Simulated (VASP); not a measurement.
A run of VASP 6.6.1:

Contents of INCAR:

```
PREC = Accurate
ENCUT = 520
EDIFF = 1E-6
ISMEAR = 1
SIGMA = 0.2
LREAL = F
LASPH = T
NELM = 100
ALGO = Normal
ISIF = 2
LWAVE = F
LCHARG = T
METAGGA = TPSS
LMIXTAU = T
LVHAR = T
```

KPOINTS

```
regular mesh
0
Gamma
  7 7 7
```

File POSCAR:

```
SiAu3
1.0
    0.0008460000      3.3149680000      3.2594600000
    3.3792240000     -0.0529420000      3.3132490000
    3.2461410000      3.2356730000      0.0801410000
Au Si
3 1
Direct
    0.5000000000      0.5000000000      0.5000000000
    0.7500000000      0.7500000000      0.7500000000
    0.2500000000      0.2500000000      0.2500000000
    0.0000000000      0.0000000000      0.0000000000
```

Potentials or basis: VASP PAW PBE potentials, release 64 (Au, Si).

The run is started by

```sh
$ cat potpaw_PBE.64/Au/POTCAR potpaw_PBE.64/Si/POTCAR > POTCAR
$ mpirun -np 1 vasp_std > vasp.out
```

Hardware: 1 thread of Intel(R) Xeon(R) 6975P-C (Granite Rapids), with other jobs on the host.

Question: Estimate the wall time of this run.

Answer: Run time: 7.9 min on 1 thread of Intel(R) Xeon(R) 6975P-C (Granite Rapids) (shared host), peak memory 0.39 GiB. Counts: scf iterations 17, k points 172.
